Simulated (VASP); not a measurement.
# TeAs (R-3m) in VASP: further runs

TeAs is run at these levels: r2SCAN; tasks: single point.

All numbers are computed with VASP 6.6.1; they aren't measurements. Logs are shortened: lines on timing, memory, paths and dates and some standing lists are left out, and cuts for length are marked.

**1. The cell of the first run**

The structure is trigonal, space group R-3m (No. 166). The conventional cell has a = 3.743 Å, b = 3.743 Å, c = 12.927 Å, α = 90.00°, β = 90.00°, γ = 120.00°. Within 4.0 Å of Te (site symmetry -3m) lie 6 As at 3.05 Å and 6 Te at 3.74 Å. Within 4.0 Å of As (site symmetry -3m) lie 6 Te at 3.05 Å and 6 As at 3.74 Å.

**2. Single point, r2SCAN**

POSCAR

```
TeAs
1.0
    0.7233826045      3.3699043283      3.3699043283
    3.3699043283      0.7233826045      3.3699043283
    3.3699043283      3.3699043283      0.7233826045
Te As
1 1
Direct
    0.5000000000      0.5000000000      0.5000000000
    0.0000000000      0.0000000000      0.0000000000
```

INCAR.step1

```
SYSTEM = TeAs
PREC     = Accurate       ! precision mode
ENCUT    = 520            ! plane-wave cutoff, eV
ISMEAR   = 0              ! smearing method
SIGMA    = 0.15           ! smearing width, eV
LREAL    = .False.        ! projectors in reciprocal space
LASPH    = .True.         ! aspherical terms in the spheres
NELM     = 100            ! most SCF steps
NBANDS   = 12             ! bands
GGA      = PE             ! functional
ALGO     = Normal         ! electronic algorithm
EDIFF    = 1E-4           ! SCF threshold, eV
LWAVE    = .True.         ! write WAVECAR
LCHARG   = .False.        ! write CHGCAR
```

INCAR.step2

```
SYSTEM = TeAs
PREC     = Accurate       ! precision mode
ENCUT    = 520            ! plane-wave cutoff, eV
EDIFF    = 1E-7           ! SCF threshold, eV
ISMEAR   = 0              ! smearing method
SIGMA    = 0.15           ! smearing width, eV
LREAL    = .False.        ! projectors in reciprocal space
LASPH    = .True.         ! aspherical terms in the spheres
NELM     = 100            ! most SCF steps
ALGO     = Normal         ! electronic algorithm
ISIF     = 2              ! what is computed and relaxed
LWAVE    = .False.        ! write WAVECAR
LCHARG   = .False.        ! write CHGCAR
METAGGA  = R2SCAN         ! meta-GGA
LMIXTAU  = .True.       
NBANDS   = 12             ! bands
ISTART   = 1
```

KPOINTS

```
Automatic mesh
0
Gamma
  16 16 16
  0 0 0
```

Potentials or basis: VASP PAW PBE potentials, release 64 (Te, As).

Run with:

```bash
cat potpaw_PBE.64/Te/POTCAR potpaw_PBE.64/As/POTCAR > POTCAR
cp INCAR.step1 INCAR
mpirun -np 1 vasp_std > vasp.out
cp INCAR.step2 INCAR
mpirun -np 1 vasp_std > vasp.out
```

OUTCAR:

```text
SYSTEM = TeAs
   PREC = Accurate
   ENCUT = 520
   EDIFF = 1E-7
   ISMEAR = 0
   LREAL = .False.
   LASPH = .True.
   NELM = 100
   ISIF = 2
   METAGGA = R2SCAN
   ISTART = 1

 ion  position               nearest neighbor table
   1  0.500  0.500  0.500-   2 3.05   2 3.05   2 3.05   2 3.05   2 3.05   2 3.05
   2  0.000  0.000  0.000-   1 3.05   1 3.05   1 3.05   1 3.05   1 3.05   1 3.05

  LATTYP: Found a trigonal (rhomboedric) cell.
 ALAT       =     4.8203519328
 COS(alpha) =     0.6985651702

  Lattice vectors:

 A1 = (   0.7233826045,   3.3699043283,   3.3699043283)
 A2 = (   3.3699043283,   0.7233826045,   3.3699043283)
 A3 = (   3.3699043283,   3.3699043283,   0.7233826045)

Analysis of symmetry for initial positions (statically):
=====================================================================
 Subroutine PRICEL returns:
 Original cell was already a primitive cell.

 Routine SETGRP: Setting up the symmetry group for a
 trigonal (rhombohedral) supercell.

 Subroutine GETGRP returns: Found 12 space group operations
 (whereof 12 operations were pure point group operations)
 out of a pool of 12 trial point group operations.

The static configuration has the point symmetry D_3d.

Analysis of symmetry for dynamics (positions and initial velocities):
=====================================================================
 Subroutine PRICEL returns:
 Original cell was already a primitive cell.

 Routine SETGRP: Setting up the symmetry group for a
 trigonal (rhombohedral) supercell.

 Subroutine GETGRP returns: Found 12 space group operations
 (whereof 12 operations were pure point group operations)
 out of a pool of 12 trial point group operations.

The dynamic configuration has the point symmetry D_3d.

 Subroutine INISYM returns: Found 12 space group operations
 (whereof 12 operations are pure point group operations),
 and found     1 'primitive' translations

----------------------------------------------------------------------------------------

                                     Primitive cell

  volume of cell :      52.2728

  direct lattice vectors                    reciprocal lattice vectors
     0.723382605  3.369904328  3.369904328    -0.207239318  0.170615128  0.170615128
     3.369904328  0.723382605  3.369904328     0.170615128 -0.207239318  0.170615128
     3.369904328  3.369904328  0.723382605     0.170615128  0.170615128 -0.207239318

  length of vectors
     4.820351933  4.820351933  4.820351933     0.318067884  0.318067884  0.318067884

  position of ions in fractional coordinates (direct lattice)
     0.500000000  0.500000000  0.500000000
     0.000000000  0.000000000  0.000000000

  ion indices of the primitive-cell ions
   primitive index   ion index
                 1           1
                 2           2

----------------------------------------------------------------------------------------

 KPOINTS: Automatic mesh

Automatic generation of k-mesh.
 Grid dimensions read from file:
 generate k-points for:   16   16   16

 Generating k-lattice:

  Cartesian coordinates                     Fractional coordinates (reciprocal lattice)
    -0.012952457  0.010663446  0.010663446     0.062500000  0.000000000  0.000000000
     0.010663446 -0.012952457  0.010663446     0.000000000  0.062500000  0.000000000
     0.010663446  0.010663446 -0.012952457     0.000000000  0.000000000  0.062500000

  Length of vectors
     0.019879243  0.019879243  0.019879243

  Shift w.r.t. Gamma in fractional coordinates (k-lattice)
     0.000000000  0.000000000  0.000000000

 Subroutine IBZKPT returns following result:
 ===========================================

 Found    417 irreducible k-points:

 Following reciprocal coordinates:
            Coordinates               Weight
  0.000000  0.000000  0.000000      1.000000
  0.062500 -0.000000 -0.000000      6.000000
  0.125000 -0.000000 -0.000000      6.000000
  0.187500  0.000000  0.000000      6.000000
  0.250000 -0.000000 -0.000000      6.000000
  0.312500 -0.000000 -0.000000      6.000000
[... 16 lines left out ...]
 -0.125000  0.062500  0.000000     12.000000
 -0.062500  0.062500  0.000000      6.000000
 [... further k-points ...]
   k-points           NKPTS =    417   k-points in BZ     NKDIM =    417   number of bands    NBANDS=     12
   number of dos      NEDOS =    301   number of ions     NIONS =      2
   total plane-waves  NPLWV =  46656
   dimension x,y,z NGX =    36 NGY =   36 NGZ =   36
   dimension x,y,z NGXF=    72 NGYF=   72 NGZF=   72
   ions per type =               1   1
   NGX,Y,Z   is equivalent  to a cutoff of  12.42, 12.42, 12.42 a.u.
   NGXF,Y,Z  is equivalent  to a cutoff of  24.83, 24.83, 24.83 a.u.
 SYSTEM =  TeAs
   PREC   = accura    normal or accurate (medium, high low for compatibility)
   ISTART =      1    job   : 0-new  1-cont  2-samecut
   ICHARG =      0    charge: 1-file 2-atom 10-const
   ISPIN  =      1    spin polarized calculation?
[... 64 lines left out ...]
      3       1.0993      2.00000
      4       5.4018      2.00000
      5       5.4018      2.00000
      6       8.6061      0.00000
      7       8.6061      0.00000
      8      10.3679      0.00000
      9      11.2156      0.00000
     10      13.5484      0.00000
     11      13.5484      0.00000
     12      14.5587      0.00000

 k-point     2 :       0.0625   -0.0000   -0.0000
  band No.  band energies     occupation
      1      -8.3728      2.00000
      2      -2.2194      2.00000
      3       1.1764      2.00000
      4       5.1794      2.00000
      5       5.3723      2.00000
      6       8.3584      0.00000
      7       8.4473      0.00000
      8      10.0695      0.00000
      9      11.4639      0.00000
     10      13.2815      0.00000
     11      13.6985      0.00000
     12      14.7990      0.00000

 k-point     3 :       0.1250   -0.0000   -0.0000
  band No.  band energies     occupation
      1      -8.2152      2.00000
      2      -2.3573      2.00000
      3       1.3953      2.00000
      4       4.6454      2.00000
      5       5.2943      2.00000
      6       7.7205      0.00000
      7       8.0425      0.00000
      8       9.4084      0.00000
      9      11.9363      0.00000
     10      13.0063      0.00000
     11      14.1286      0.00000
     12      15.4538      0.00000

 k-point     4 :       0.1875    0.0000    0.0000
  band No.  band energies     occupation
      1      -7.9549      2.00000
      2      -2.5939      2.00000
      3       1.7210      2.00000
      4       4.0439      2.00000
      5       5.1945      2.00000
      6       6.8906      0.00000
      7       7.5231      0.00000
      8       8.6477      0.00000
      9      11.8988      0.00000
     10      13.6099      0.00000
     11      14.8012      0.00000
     12      16.3881      0.00000

 k-point     5 :       0.2500   -0.0000   -0.0000
  band No.  band energies     occupation
      1      -7.5958      2.00000
      2      -2.9433      2.00000
      3       2.0887      2.00000
      4       3.5882      2.00000
      5       5.1036      2.00000
      6       6.0192      0.90187
      7       6.9877      0.00000
      8       7.8830      0.00000
      9      11.6950      0.00000
     10      14.7185      0.00000
     11      15.6805      0.00000
     12      16.5630      0.00000
[... 228 lines left out ...]
      1      -7.3860      2.00000
      2      -3.0376      2.00000
      3       2.2023      2.00000
      4       3.4520      2.00000
      5       4.8336      2.00000
      6       5.2983      2.00000
      7       6.3352      0.00192
      8       8.4240      0.00000
      9      11.6435      0.00000
     10      14.7561      0.00000
     11      16.4473      0.00000
     12      16.9984      0.00000

 k-point    22 :      -0.1875    0.0625   -0.0000
  band No.  band energies     occupation
      1      -7.7802      2.00000
      2      -2.6364      2.00000
      3       1.7875      2.00000
      4       3.8610      2.00000
      5       4.9056      2.00000
      6       6.1533      0.16527
      7       6.9554      0.00000
      8       8.9908      0.00000
      9      11.8333      0.00000
     10      13.6763      0.00000
     11      15.7790      0.00000
     12      16.0810      0.00000

 k-point    23 :      -0.1250    0.0625    0.0000
  band No.  band energies     occupation
      1      -8.0792      2.00000
      2      -2.3741      2.00000
      3       1.4543      2.00000
      4       4.3933      2.00000
      5       5.0396      2.00000
      6       7.0195      0.00000
      7       7.6269      0.00000
      8       9.4671      0.00000
      9      12.1145      0.00000
     10      12.8300      0.00000
     11      14.8304      0.00000
     12      15.3189      0.00000

 k-point    24 :      -0.0625    0.0625    0.0000
  band No.  band energies     occupation
      1      -8.2778      2.00000
      2      -2.2411      2.00000
      3       1.2433      2.00000
      4       4.8942      2.00000
      5       5.2130      2.00000
      6       7.7955      0.00000
      7       8.2258      0.00000
      8       9.8053      0.00000
      9      11.8499      0.00000
     10      12.8638      0.00000
     11      14.1047      0.00000
     12      14.8809      0.00000

 [... further k-points ...]
[... 5 lines left out ...]
  --------------------------------------------------------------------------------------
  -------------------------------------------------------------------------------------
  Total       -1.0282145     -1.0282145     -1.0282145     -1.5030388     -1.5030388     -1.5030388
  in kB      -31.5151081    -31.5151081    -31.5151081    -46.0686286    -46.0686286    -46.0686286
  external PRESSURE =     -31.5151081 kB  Pullay stress =       0.0000000 kB

 VOLUME and BASIS-vectors are now :
 -----------------------------------------------------------------------------
  energy-cutoff  :      520.00
  volume of cell :       52.27
      direct lattice vectors                 reciprocal lattice vectors
     0.723382605  3.369904328  3.369904328    -0.207239318  0.170615128  0.170615128
     3.369904328  0.723382605  3.369904328     0.170615128 -0.207239318  0.170615128
     3.369904328  3.369904328  0.723382605     0.170615128  0.170615128 -0.207239318

 POSITION                                       TOTAL-FORCE (eV/Angst)
 -----------------------------------------------------------------------------------
      3.73160      3.73160      3.73160         0.000000     -0.000000      0.000000
      0.00000      0.00000      0.00000        -0.000000      0.000000     -0.000000
 -----------------------------------------------------------------------------------
    total drift:                                0.000000      0.000000      0.000000

  FREE ENERGIE OF THE ION-ELECTRON SYSTEM (eV)
  ---------------------------------------------------
  free  energy   TOTEN  =       -39.3633758029 eV

  energy  without entropy=      -39.3497604093  energy(sigma->0) =      -39.35656811
```

Run time: 6.9 min. Hardware: 1 thread of Intel Xeon 6975P-C (Granite Rapids), shared host; peak memory 0.44 GiB.

What came out:

| Item | Value |
| --- | --- |
| Free energy | -39.3634 eV |
| Pressure | -3.2 GPa |
| Band gap on the k mesh | zero (an odd number of electrons rules out a gap without spin polarisation) |

Stress tensor (GPa, compression positive):
```
-3.15 -4.61 -4.61
-4.61 -3.15 -4.61
-4.61 -4.61 -3.15
```

Caveat: the cell stands under tension; the PAW data sets were made with another functional, which shifts forces and pressure a little; spin-orbit coupling is left out, which moves the levels of the heavy elements; an odd number of electrons without spin polarisation forces a metal; a magnetic or distorted state may lie lower.

**3. Single point, r2SCAN**

POSCAR

```
TeAs
1.0
   -0.9382822118      2.5802760823      2.5802760823
    2.5802760823     -0.9382822118      2.5802760823
    2.5802760823      2.5802760823     -0.9382822118
Te As
1 1
Direct
    0.5000000000      0.5000000000      0.5000000000
    0.0000000000      0.0000000000      0.0000000000
```

INCAR.step1

```
SYSTEM = TeAs
PREC     = Accurate       ! precision mode
ENCUT    = 520            ! plane-wave cutoff, eV
ISMEAR   = 0              ! smearing method
SIGMA    = 0.15           ! smearing width, eV
LREAL    = .FALSE.        ! projectors in reciprocal space
LASPH    = .TRUE.         ! aspherical terms in the spheres
NELM     = 100            ! most SCF steps
NBANDS   = 12             ! bands
GGA      = PE             ! functional
ALGO     = Normal         ! electronic algorithm
EDIFF    = 1E-4           ! SCF threshold, eV
LWAVE    = .TRUE.         ! write WAVECAR
LCHARG   = .FALSE.        ! write CHGCAR
```

INCAR.step2

```
SYSTEM = TeAs
PREC     = Accurate       ! precision mode
ENCUT    = 520            ! plane-wave cutoff, eV
EDIFF    = 1E-6           ! SCF threshold, eV
ISMEAR   = 0              ! smearing method
SIGMA    = 0.15           ! smearing width, eV
LREAL    = .FALSE.        ! projectors in reciprocal space
LASPH    = .TRUE.         ! aspherical terms in the spheres
NELM     = 100            ! most SCF steps
ALGO     = Normal         ! electronic algorithm
ISIF     = 2              ! what is computed and relaxed
LWAVE    = .FALSE.        ! write WAVECAR
LCHARG   = .TRUE.         ! write CHGCAR
METAGGA  = R2SCAN         ! meta-GGA
LMIXTAU  = .TRUE.       
LELF     = .TRUE.         ! ELF
LVHAR    = .TRUE.       
NBANDS   = 12             ! bands
ISTART   = 1
```

KPOINTS

```
regular mesh
0
G
  16 16 16
  0 0 0
```

Potentials or basis: VASP PAW PBE potentials, release 64 (Te, As).

Run with:

```bash
cat potpaw_PBE.64/Te/POTCAR potpaw_PBE.64/As/POTCAR > POTCAR
cp INCAR.step1 INCAR
mpirun -np 1 vasp_std > vasp.out
cp INCAR.step2 INCAR
mpirun -np 1 vasp_std > vasp.out
```

It took 3.8 min on 1 thread of Intel Xeon 6975P-C (Granite Rapids), shared host; peak memory 0.4 GiB.

The run converged. Its results:

| Item | Value |
| --- | --- |
| Free energy | -39.0952 eV |
| Pressure | -5.1 GPa |
| Band gap on the k mesh | zero (an odd number of electrons rules out a gap without spin polarisation) |

Stress tensor (GPa, compression positive):
```
-5.07  3.36  3.36
 3.36 -5.07  3.36
 3.36  3.36 -5.07
```

Levels at points of the mesh, in eV from the Fermi level:
```
           k point  band 3  band 4  band 5  band 6  band 7  band 8
(0.00, 0.00, 0.00)   -3.04   -3.04   -1.37    2.53    4.16    4.16
(0.50, 0.00, 0.00)   -1.68   -0.80   -0.72   -0.40    0.31    0.68
(0.50, 0.50, 0.00)   -5.92   -5.58   -0.92    1.77    3.45    3.53
(0.50, 0.50, 0.50)   -3.24   -3.04   -3.04   -2.50   -2.43   -2.43
```

Caveat: the cell stands under tension; the PAW data sets were made with another functional, which shifts forces and pressure a little; spin-orbit coupling is left out, which moves the levels of the heavy elements; an odd number of electrons without spin polarisation forces a metal; a magnetic or distorted state may lie lower.

**4. Single point, r2SCAN**

POSCAR

```
TeAs
1.0
   -0.3132868689      2.8195818198      2.8195818198
    2.8195818198     -0.3132868689      2.8195818198
    2.8195818198      2.8195818198     -0.3132868689
Te As
1 1
Direct
    0.5000000000      0.5000000000      0.5000000000
    0.0000000000      0.0000000000      0.0000000000
```

INCAR.step1

```
SYSTEM = TeAs
PREC = Accurate
ENCUT = 520
ISMEAR = 0
SIGMA = 0.15
LREAL = .FALSE.
LASPH = .TRUE.
NELM = 60
NBANDS = 12
GGA = PE
ALGO = Normal
EDIFF = 1E-4
LWAVE = .TRUE.
LCHARG = .FALSE.
```

INCAR.step2

```
SYSTEM = TeAs
PREC = Accurate
ENCUT = 520
EDIFF = 1E-6
ISMEAR = 0
SIGMA = 0.15
LREAL = .FALSE.
LASPH = .TRUE.
NELM = 60
ALGO = Normal
ISIF = 2
LWAVE = .FALSE.
LCHARG = .FALSE.
METAGGA = R2SCAN
LMIXTAU = .TRUE.
NBANDS = 12
ISTART = 1
```

KPOINTS

```
Automatic mesh
0
G
  16 16 16
  0 0 0
```

Run with:

```bash
cat potpaw_PBE.64/Te/POTCAR potpaw_PBE.64/As/POTCAR > POTCAR
cp INCAR.step1 INCAR
mpirun -np 1 vasp_std > vasp.out
cp INCAR.step2 INCAR
mpirun -np 1 vasp_std > vasp.out
```

Run time: 6 min. Hardware: 1 thread of Intel Xeon 6975P-C (Granite Rapids), shared host; peak memory 0.41 GiB.

Results (log left out):

```yaml
Free_energy: -39.7629 eV
Pressure: -1.9 GPa
Band_gap_on_the_k_mesh: zero (an odd number of electrons rules out a gap without spin polarisation)
```

Stress tensor (GPa, compression positive):
```
-1.89  1.25  1.25
 1.25 -1.89  1.25
 1.25  1.25 -1.89
```

Levels at points of the mesh, in eV from the Fermi level:
```csv
k point,band 1,band 2,band 3,band 4,band 5,band 6,band 7,band 8,band 9,band 10
"(0.00, 0.00, 0.00)",-14.72,-7.28,-3.18,-3.18,-1.61,2.04,2.95,2.95,4.82,4.82
"(0.50, 0.00, 0.00)",-12.33,-11.81,-1.67,-1.61,-1.24,-0.95,-0.42,0.23,8.23,8.55
"(0.50, 0.50, 0.00)",-12.29,-9.81,-6.57,-5.14,-3.81,2.85,3.76,4.41,5.59,9.20
"(0.50, 0.50, 0.50)",-11.75,-11.32,-2.34,-2.34,-2.06,-1.82,-1.82,-1.25,9.67,10.36
```

Caveat: the PAW data sets were made with another functional, which shifts forces and pressure a little; spin-orbit coupling is left out, which moves the levels of the heavy elements; an odd number of electrons without spin polarisation forces a metal; a magnetic or distorted state may lie lower.

**5. The runs side by side**

| cell | gap on the mesh (eV) | pressure (GPa) |
| --- | --- | --- |
| a = 4.820 Å, angles 45.7°, 2 atoms | none | -3.2 |
| a = 3.768 Å, angles 82.7°, 2 atoms | none | -5.1 |
| a = 4.000 Å, angles 67.3°, 2 atoms | none | -1.9 |

Alike in all rows: task single point; level r2SCAN; potentials or basis VASP PAW PBE potentials, release 64 (Te, As); no spin polarisation; k mesh 16 × 16 × 16; cutoff (eV) 520; smearing gaussian 0.15 eV.

Caveats: the PAW data sets were made with another functional, which shifts forces and pressure a little; spin-orbit coupling is left out, which moves the levels of the heavy elements; an odd number of electrons without spin polarisation forces a metal; a magnetic or distorted state may lie lower; the cell stands under tension (at least some runs).

Total energies depend on the potentials used, so only differences within one code and one set of settings carry meaning.
